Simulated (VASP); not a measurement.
# Cs2NaScCl6 (I4/m) in VASP: notebook

Runs on Cs2NaScCl6. Level: PBEsol. Tasks: single point.

Everything below comes from runs of VASP 6.6.1. Logs are shortened: lines on timing, memory, paths and dates and some standing lists are left out, and cuts for length are marked.

## Step 1: The cell of the first run

Symmetry: I4/m, No. 87, tetragonal system. The conventional cell has a = 7.369 Å, b = 7.369 Å, c = 10.421 Å, α = 90.00°, β = 90.00°, γ = 90.00°. Cs (site symmetry -4) has 12 Cl at 3.42 to 3.98 Å and 4 Na at 4.51 Å and 4 Sc at 4.51 Å within 4.6 Å. Na (site symmetry 4/m) has 6 Cl at 2.74 to 2.77 Å within 3.6 Å. Within 3.3 Å of Sc (site symmetry 4/m) lie 6 Cl at 2.47 to 2.50 Å. Within 3.6 Å of Cl (site symmetry m) lie 1 Sc at 2.50 Å and 1 Na at 2.77 Å and 2 Cs at 3.42 Å and 4 Cl at 3.52 to 3.54 Å. Cl (site symmetry 4) has 1 Sc at 2.47 Å and 1 Na at 2.74 Å within 3.3 Å.

## Step 2: Single point, PBEsol (atoms displaced along a vibrational mode)

INCAR

```
ALGO = Normal
EDIFF = 1E-7
ENCUT = 520
GGA = PS
ISIF = 2
ISMEAR = 0
LASPH = True
LCHARG = False
LREAL = False
LWAVE = False
NBANDS = 50
NELM = 100
PREC = Accurate
SIGMA = 0.05
```

KPOINTS

```
k-points
0
Gamma
  4 4 4
```

POSCAR

```
Cs2NaScCl6
1.0
    0.0000000000      5.2105219256      5.2105219256
    5.2105219256      0.0000000000      5.2105219256
    5.2105219256      5.2105219256      0.0000000000
Cs Na Sc Cl
2 1 1 6
Direct
    0.7500000000      0.7500000000      0.7500000000
    0.2500000000      0.2500000000      0.2500000000
    0.5000000000      0.5000000000      0.5000000000
    0.0000000000      0.0000000000      0.0000000000
    0.8012840487      0.2754836927      0.1987159513
    0.2754836927      0.1987159513      0.7245163073
    0.1987159513      0.7245163073      0.8012840487
    0.2370998220      0.7629001780      0.2370998220
    0.7629001780      0.2370998220      0.7629001780
    0.7245163073      0.8012840487      0.2754836927
```

Potentials or basis: VASP PAW PBE potentials, release 64 (Cs_sv, Na_pv, Sc_sv, Cl).

Started as:

```
> cat potpaw_PBE.64/Cs_sv/POTCAR potpaw_PBE.64/Na_pv/POTCAR potpaw_PBE.64/Sc_sv/POTCAR potpaw_PBE.64/Cl/POTCAR > POTCAR
> mpirun -np 1 vasp_std > vasp.out
```

OUTCAR:

```text
EDIFF = 1E-7
   ENCUT = 520
   GGA = PS
   ISIF = 2
   ISMEAR = 0
   LASPH = True
   LREAL = False
   NELM = 100
   PREC = Accurate

 ion  position               nearest neighbor table
   1  0.750  0.750  0.750-
   2  0.250  0.250  0.250-
   3  0.500  0.500  0.500-
   4  0.000  0.000  0.000-   8 2.47   9 2.47   7 2.50   5 2.50   6 2.50  10 2.50
   5  0.801  0.275  0.199-   4 2.50
   6  0.275  0.199  0.725-   4 2.50
   7  0.199  0.725  0.801-   4 2.50
   8  0.237  0.763  0.237-   4 2.47
   9  0.763  0.237  0.763-   4 2.47
  10  0.725  0.801  0.275-   4 2.50

  LATTYP: Found a face centered cubic cell.
 ALAT       =    10.4210438512

  Lattice vectors:

 A1 = (   0.0000000000,   5.2105219256,   5.2105219256)
 A2 = (   5.2105219256,   0.0000000000,   5.2105219256)
 A3 = (   5.2105219256,   5.2105219256,   0.0000000000)

Analysis of symmetry for initial positions (statically):
=====================================================================
 Subroutine PRICEL returns:
 Original cell was already a primitive cell.

 Routine SETGRP: Setting up the symmetry group for a
 face centered cubic supercell.

 Subroutine GETGRP returns: Found  8 space group operations
 (whereof  8 operations were pure point group operations)
 out of a pool of 48 trial point group operations.

The static configuration has the point symmetry C_4h.

Analysis of symmetry for dynamics (positions and initial velocities):
=====================================================================
 Subroutine PRICEL returns:
 Original cell was already a primitive cell.

 Routine SETGRP: Setting up the symmetry group for a
 face centered cubic supercell.

 Subroutine GETGRP returns: Found  8 space group operations
 (whereof  8 operations were pure point group operations)
 out of a pool of 48 trial point group operations.

The dynamic configuration has the point symmetry C_4h.

 Subroutine INISYM returns: Found  8 space group operations
 (whereof  8 operations are pure point group operations),
 and found     1 'primitive' translations

----------------------------------------------------------------------------------------

                                     Primitive cell

  volume of cell :     282.9265

  direct lattice vectors                    reciprocal lattice vectors
     0.000000000  5.210521926  5.210521926    -0.095959677  0.095959677  0.095959677
     5.210521926  0.000000000  5.210521926     0.095959677 -0.095959677  0.095959677
     5.210521926  5.210521926  0.000000000     0.095959677  0.095959677 -0.095959677

  length of vectors
     7.368790774  7.368790774  7.368790774     0.166207036  0.166207036  0.166207036

  position of ions in fractional coordinates (direct lattice)
     0.750000000  0.750000000  0.750000000
     0.250000000  0.250000000  0.250000000
     0.500000000  0.500000000  0.500000000
     0.000000000  0.000000000  0.000000000
     0.801284049  0.275483693  0.198715951
     0.275483693  0.198715951  0.724516307
     0.198715951  0.724516307  0.801284049
     0.237099822  0.762900178  0.237099822
     0.762900178  0.237099822  0.762900178
     0.724516307  0.801284049  0.275483693

  ion indices of the primitive-cell ions
   primitive index   ion index
                 1           1
                 2           2
                 3           3
                 4           4
                 5           5
                 6           6
                 7           7
                 8           8
                 9           9
                10          10

----------------------------------------------------------------------------------------

 KPOINTS: k-points

Automatic generation of k-mesh.
 Grid dimensions read from file:
 generate k-points for:    4    4    4

 Generating k-lattice:

  Cartesian coordinates                     Fractional coordinates (reciprocal lattice)
    -0.023989919  0.023989919  0.023989919     0.250000000  0.000000000  0.000000000
     0.023989919 -0.023989919  0.023989919     0.000000000  0.250000000  0.000000000
     0.023989919  0.023989919 -0.023989919     0.000000000  0.000000000  0.250000000

  Length of vectors
     0.041551759  0.041551759  0.041551759

  Shift w.r.t. Gamma in fractional coordinates (k-lattice)
     0.000000000  0.000000000  0.000000000

 Subroutine IBZKPT returns following result:
 ===========================================

 Found     14 irreducible k-points:

 Following reciprocal coordinates:
            Coordinates               Weight
  0.000000  0.000000  0.000000      1.000000
  0.250000  0.000000  0.000000      8.000000
  0.500000  0.000000  0.000000      4.000000
  0.250000  0.250000  0.000000      4.000000
  0.250000  0.000000  0.250000      2.000000
  0.500000  0.250000  0.000000      8.000000
  0.250000  0.000000  0.500000      8.000000
  0.250000  0.500000  0.000000      8.000000
 -0.250000  0.250000  0.000000      8.000000
  0.250000  0.000000 -0.250000      4.000000
[... 36 lines left out ...]
   EFERMI =   0.00;   METHOD = LEGACY
   ISMEAR =     0;   SIGMA  =   0.05  broadening in eV -4-tet -1-fermi 0-gaus
   EFERMI_NEDOS =   21; number of points for ismear=-14 and -15
   IALGO  =     38    algorithm
   IMIX   =      4    mixing-type and parameters
     AMIX     =   0.40;   BMIX     =  1.00
     AMIX_MAG =   1.60;   BMIX_MAG =  1.00
  volume/ion in A,a.u.               =      28.29       190.93
  Fermi-wavevector in a.u.,A,eV,Ry     =   1.065488  2.013480 15.446207  1.135264
  Thomas-Fermi vector in A             =   2.201041
   LORBIT       =      0    0 simple, 1 ext, 2 COOP (PROOUT), +10 PAW based schemes
   GGA     = PS    functional components
   LHFCALC =     F    Hartree Fock is set to
   AEXX    =    0.0000 exact exchange contribution
   IVDW    =     0    specifies the selected vdW correction
   LEPSILON=     F    determine dielectric tensor
   LRPA    =     F    only Hartree local field effects (RPA)
 non-spin polarized calculation
 Gauss-broadening in eV      SIGMA  =   0.05
  energy-cutoff  :      520.00
  volume of cell :      282.93
 maximum number of plane-waves:      7648
 NGX is ok and might be reduce to    56
   NGX = 27   NGY = 27   NGZ = 27

 number of electron      78.0000006 magnetization

 Free energy of the ion-electron system (eV)
  ---------------------------------------------------
  ext. energy  EPLUGINS =         0.00000000
  ---------------------------------------------------
  free energy    TOTEN  =       -42.66944362 eV

  energy without entropy =      -42.66944362  energy(sigma->0) =      -42.66944362

 E-fermi :  -0.0198     XC(G=0):  -8.5599

 val. band max:       -0.3246695311   @ k =   0.5000   0.5000   0.0000
 cond. band min:       3.6300890727   @ k =   0.5000   0.5000   0.0000
 fundamental gap:      3.9547586038
 Fermi energy:        -0.0198338512

 k-point     1 :       0.0000    0.0000    0.0000
  band No.  band energies     occupation
      1     -48.2487      2.00000
      2     -26.9607      2.00000
      3     -26.9529      2.00000
      4     -26.9529      2.00000
      5     -21.3701      2.00000
      6     -21.3661      2.00000
[... 42 lines left out ...]
     49       6.6695      0.00000
     50       6.6695      0.00000

 k-point     2 :       0.2500    0.0000    0.0000
  band No.  band energies     occupation
      1     -48.2487      2.00000
      2     -26.9607      2.00000
      3     -26.9529      2.00000
      4     -26.9529      2.00000
      5     -21.3701      2.00000
      6     -21.3661      2.00000
[... 42 lines left out ...]
     49       7.0994      0.00000
     50       7.1415      0.00000

 k-point     3 :       0.5000    0.0000    0.0000
  band No.  band energies     occupation
      1     -48.2487      2.00000
      2     -26.9607      2.00000
      3     -26.9529      2.00000
      4     -26.9529      2.00000
      5     -21.3701      2.00000
      6     -21.3661      2.00000
[... 572 lines left out ...]
     49       7.9148      0.00000
     50       7.9264      0.00000

 k-point    14 :       0.2500   -0.2500    0.5000
  band No.  band energies     occupation
      1     -48.2487      2.00000
      2     -26.9607      2.00000
      3     -26.9529      2.00000
      4     -26.9529      2.00000
      5     -21.3701      2.00000
      6     -21.3661      2.00000
[... 42 lines left out ...]
     49       7.8499      0.00000
     50       8.0713      0.00000

------------------------ aborting loop because EDIFF is reached ----------------------------------------

  FORCE on cell =-STRESS in cart. coord.  units (eV):
  Direction    XX          YY          ZZ          XY          YZ          ZX
  --------------------------------------------------------------------------------------
  -------------------------------------------------------------------------------------
  Total       -0.7133493      1.1481742     -0.7133493      0.0000000      0.0000000     -0.0000002
  in kB       -4.0396074      6.5019661     -4.0396074      0.0000000      0.0000000     -0.0000009
  external PRESSURE =      -0.5257496 kB  Pullay stress =       0.0000000 kB

 VOLUME and BASIS-vectors are now :
 -----------------------------------------------------------------------------
  energy-cutoff  :      520.00
  volume of cell :      282.93
      direct lattice vectors                 reciprocal lattice vectors
     0.000000000  5.210521926  5.210521926    -0.095959677  0.095959677  0.095959677
     5.210521926  0.000000000  5.210521926     0.095959677 -0.095959677  0.095959677
     5.210521926  5.210521926  0.000000000     0.095959677  0.095959677 -0.095959677

 POSITION                                       TOTAL-FORCE (eV/Angst)
 -----------------------------------------------------------------------------------
      7.81578      7.81578      7.81578         0.000000     -0.000000     -0.000000
      2.60526      2.60526      2.60526         0.000000     -0.000000      0.000000
      5.21052      5.21052      5.21052         0.000000     -0.000000      0.000000
      0.00000      0.00000      0.00000         0.000000     -0.000000      0.000000
      2.47083      5.21052      5.61052        -0.168402     -0.000000     -0.149994
      4.81052      5.21052      2.47083         0.149994     -0.000000     -0.168402
      7.95022      5.21052      4.81052         0.168402     -0.000000      0.149994
      5.21052      2.47083      5.21052         0.000000     -0.050918      0.000000
      5.21052      7.95022      5.21052         0.000000      0.050918      0.000000
      5.61052      5.21052      7.95022        -0.149994     -0.000000      0.168402
 -----------------------------------------------------------------------------------
    total drift:                                0.000000     -0.000000      0.000000

  FREE ENERGIE OF THE ION-ELECTRON SYSTEM (eV)
  ---------------------------------------------------
  free  energy   TOTEN  =       -42.6694436151 eV

  energy  without entropy=      -42.6694436151  energy(sigma->0) =      -42.66944362
```

Wall time 3.8 min (1 thread of Intel Xeon Platinum 8488C (Sapphire Rapids), shared host); peak memory 0.53 GiB.

Results:

* Free energy: -42.6694 eV
* Pressure: -0.1 GPa
* Largest force: 0.226 eV/Å
* Band gap on the k mesh: 3.95 eV

Forces in eV/Å, atoms in the order of the input:
```
Cs   0.000  0.000  0.000
Cs   0.000  0.000  0.000
Na   0.000  0.000  0.000
Sc   0.000  0.000  0.000
Cl  -0.168  0.000 -0.150
Cl   0.150  0.000 -0.168
Cl   0.168  0.000  0.150
Cl   0.000 -0.051  0.000
Cl   0.000  0.051  0.000
Cl  -0.150  0.000  0.168
```

Levels at points of the mesh, in eV from the valence-band top:
| k point | band 35 | band 36 | band 37 | band 38 | band 39 | band 40 | band 41 | band 42 | band 43 | band 44 |
| --- | --- | --- | --- | --- | --- | --- | --- | --- | --- | --- |
| (0.00, 0.00, 0.00) | -0.18 | -0.16 | -0.16 | -0.02 | -0.02 | 3.97 | 3.97 | 3.99 | 5.64 | 5.67 |
| (0.50, 0.00, 0.00) | -0.34 | -0.30 | -0.24 | -0.23 | -0.15 | 4.04 | 4.08 | 4.12 | 5.49 | 5.58 |
| (0.50, 0.50, 0.00) | -0.53 | -0.43 | -0.42 | -0.42 | 0.00 | 3.95 | 4.17 | 4.23 | 5.06 | 5.74 |
| (0.50, 0.00, 0.50) | -0.56 | -0.56 | -0.34 | -0.34 | -0.02 | 3.97 | 4.23 | 4.23 | 5.05 | 5.65 |

Caveat: the cell differs from its parent crystal (atoms displaced along a vibrational mode); the PAW data sets were made with another functional, which shifts forces and pressure a little; spin-orbit coupling is left out, which moves the levels of the heavy elements. A k mesh can miss the band edges.

## Step 3: Single point, PBEsol (atoms displaced along a vibrational mode)

INCAR

```
SYSTEM = Cs2NaScCl6
PREC = Accurate ; ENCUT = 520
EDIFF = 1E-6 ; ISMEAR = 0
SIGMA = 0.05 ; LREAL = .FALSE.
LASPH = .TRUE. ; NELM = 100
ALGO = Normal ; ISIF = 2
LWAVE = .FALSE. ; LCHARG = .FALSE.
GGA = PS ; NBANDS = 50
```

KPOINTS

```
Automatic mesh
0
G
  4 4 4
  0 0 0
```

POSCAR

```
Cs2NaScCl6
1.0
    0.0000000000      5.2105219256      5.2105219256
    5.2105219256      0.0000000000      5.2105219256
    5.2105219256      5.2105219256      0.0000000000
Cs Na Sc Cl
2 1 1 6
Direct
    0.7500000000      0.7500000000      0.7500000000
    0.2500000000      0.2500000000      0.2500000000
    0.5000000000      0.5000000000      0.5000000000
    0.0000000000      0.0000000000      0.0000000000
    0.7341122750      0.2083119190      0.2658877250
    0.2083119190      0.2658877250      0.7916880810
    0.2658877250      0.7916880810      0.7341122750
    0.2370998220      0.7629001780      0.2370998220
    0.7629001780      0.2370998220      0.7629001780
    0.7916880810      0.7341122750      0.2083119190
```

Potentials or basis: VASP PAW PBE potentials, release 64 (Cs_sv, Na_pv, Sc_sv, Cl).

Started as:

```
> cat potpaw_PBE.64/Cs_sv/POTCAR potpaw_PBE.64/Na_pv/POTCAR potpaw_PBE.64/Sc_sv/POTCAR potpaw_PBE.64/Cl/POTCAR > POTCAR
> mpirun -np 1 vasp_std > vasp.out
```

It took 3.2 min on 1 thread of Intel Xeon Platinum 8488C (Sapphire Rapids), shared host; peak memory 0.52 GiB.

Results (log left out):

- Free energy: -42.7153 eV
- Pressure: 0.0 GPa
- Largest force: 0.121 eV/Å
- Band gap on the k mesh: 3.97 eV

Forces in eV/Å, atoms in the order of the input:
```
Cs   0.000  0.000  0.000
Cs   0.000  0.000  0.000
Na   0.000  0.000  0.000
Sc   0.000  0.000  0.000
Cl  -0.088  0.000  0.084
Cl  -0.084  0.000 -0.088
Cl   0.088  0.000 -0.084
Cl   0.000 -0.019  0.000
Cl   0.000  0.019  0.000
Cl   0.084  0.000  0.088
```

Stress tensor (GPa, compression positive):
```
-0.22  0.00  0.00
 0.00  0.37  0.00
 0.00  0.00 -0.22
```

Levels at points of the mesh, in eV from the valence-band top:
```
           k point  band 35  band 36  band 37  band 38  band 39  band 40  band 41  band 42  band 43  band 44
(0.00, 0.00, 0.00)    -0.19    -0.18    -0.08     0.00     0.00     3.98     3.98     4.00     5.66     5.74
(0.50, 0.00, 0.00)    -0.33    -0.31    -0.27    -0.23    -0.19     4.06     4.10     4.14     5.57     5.62
(0.50, 0.50, 0.00)    -0.55    -0.49    -0.43    -0.43     0.00     3.97     4.22     4.26     5.07     5.80
(0.50, 0.00, 0.50)    -0.57    -0.57    -0.39    -0.39    -0.01     3.98     4.26     4.26     5.06     5.75
```

Caveat: the cell differs from its parent crystal (atoms displaced along a vibrational mode); the PAW data sets were made with another functional, which shifts forces and pressure a little; spin-orbit coupling is left out, which moves the levels of the heavy elements. A k mesh can miss the band edges.

## Step 4: Single point, PBEsol (atoms displaced along a vibrational mode)

INCAR

```
SYSTEM = Cs2NaScCl6
PREC = Accurate
ENCUT = 520
EDIFF = 1E-6
ISMEAR = 0
SIGMA = 0.05
LREAL = .FALSE.
LASPH = .TRUE.
NELM = 60
ALGO = Normal
ISIF = 2
LWAVE = .FALSE.
LCHARG = .TRUE.
GGA = PS
LELF = .TRUE.
LVHAR = .TRUE.
NBANDS = 50
```

KPOINTS is that of step 3.

POSCAR

```
Cs2NaScCl6
1.0
    0.0000000000      5.2105219256      5.2105219256
    5.2105219256      0.0000000000      5.2105219256
    5.2105219256      5.2105219256      0.0000000000
Cs Na Sc Cl
2 1 1 6
Direct
    0.7500000000      0.7500000000      0.7500000000
    0.2500000000      0.2500000000      0.2500000000
    0.5000000000      0.5000000000      0.5000000000
    0.0000000000      0.0000000000      0.0000000000
    0.7820921134      0.2562917574      0.2179078866
    0.2562917574      0.2179078866      0.7437082426
    0.2179078866      0.7437082426      0.7820921134
    0.2370998220      0.7629001780      0.2370998220
    0.7629001780      0.2370998220      0.7629001780
    0.7437082426      0.7820921134      0.2562917574
```

Started as:

```
> cat potpaw_PBE.64/Cs_sv/POTCAR potpaw_PBE.64/Na_pv/POTCAR potpaw_PBE.64/Sc_sv/POTCAR potpaw_PBE.64/Cl/POTCAR > POTCAR
> mpirun -np 1 vasp_std > vasp.out
```

Wall time 3.5 min (1 thread of Intel Xeon Platinum 8488C (Sapphire Rapids), shared host); peak memory 0.53 GiB.

Results (log left out):

* Free energy: -42.7398 eV
* Pressure: 0.0 GPa
* Largest force: 0.049 eV/Å
* Band gap on the k mesh: 3.97 eV (least direct gap 3.98 eV)

Forces on the atoms (eV/Å):
```
Cs   0.000  0.000  0.000
Cs   0.000  0.000  0.000
Na   0.000  0.000  0.000
Sc   0.000  0.000  0.000
Cl  -0.026  0.000 -0.042
Cl   0.042  0.000 -0.026
Cl   0.026  0.000  0.042
Cl   0.000  0.005  0.000
Cl   0.000 -0.005  0.000
Cl  -0.042  0.000  0.026
```

Stress tensor (GPa, compression positive):
```
-0.08  0.00  0.00
 0.00  0.18  0.00
 0.00  0.00 -0.08
```

Levels at points of the mesh, in eV from the valence-band top:
```
           k point  band 35  band 36  band 37  band 38  band 39  band 40  band 41  band 42  band 43  band 44
(0.00, 0.00, 0.00)    -0.21    -0.20    -0.04     0.00     0.00     3.98     3.98     3.99     5.63     5.81
(0.50, 0.00, 0.00)    -0.33    -0.32    -0.29    -0.25    -0.22     4.07     4.12     4.15     5.62     5.64
(0.50, 0.50, 0.00)    -0.58    -0.55    -0.45    -0.45    -0.01     3.97     4.26     4.28     5.07     5.84
(0.50, 0.00, 0.50)    -0.59    -0.59    -0.43    -0.43    -0.02     3.98     4.28     4.28     5.06     5.81
```

Caveat: the cell differs from its parent crystal (atoms displaced along a vibrational mode); the PAW data sets were made with another functional, which shifts forces and pressure a little; spin-orbit coupling is left out, which moves the levels of the heavy elements. A k mesh can miss the band edges.

## Step 5: Summary

```csv
cell,gap on the mesh (eV),pressure (GPa),largest force (eV/Å)
"as given, atomic positions A",3.95,-0.1,0.23
"as given, atomic positions B",3.97,0.0,0.12
"as given, atomic positions C",3.97,0.0,0.05
```

Alike in all rows: task single point; level PBEsol; potentials or basis VASP PAW PBE potentials, release 64 (Cs_sv, Na_pv, Sc_sv, Cl); no spin polarisation; k mesh 4 × 4 × 4; cutoff (eV) 520; smearing gaussian 0.05 eV.

Caveats: the PAW data sets were made with another functional, which shifts forces and pressure a little; spin-orbit coupling is left out, which moves the levels of the heavy elements.

Absolute energies hang on the potentials; compare differences alone.
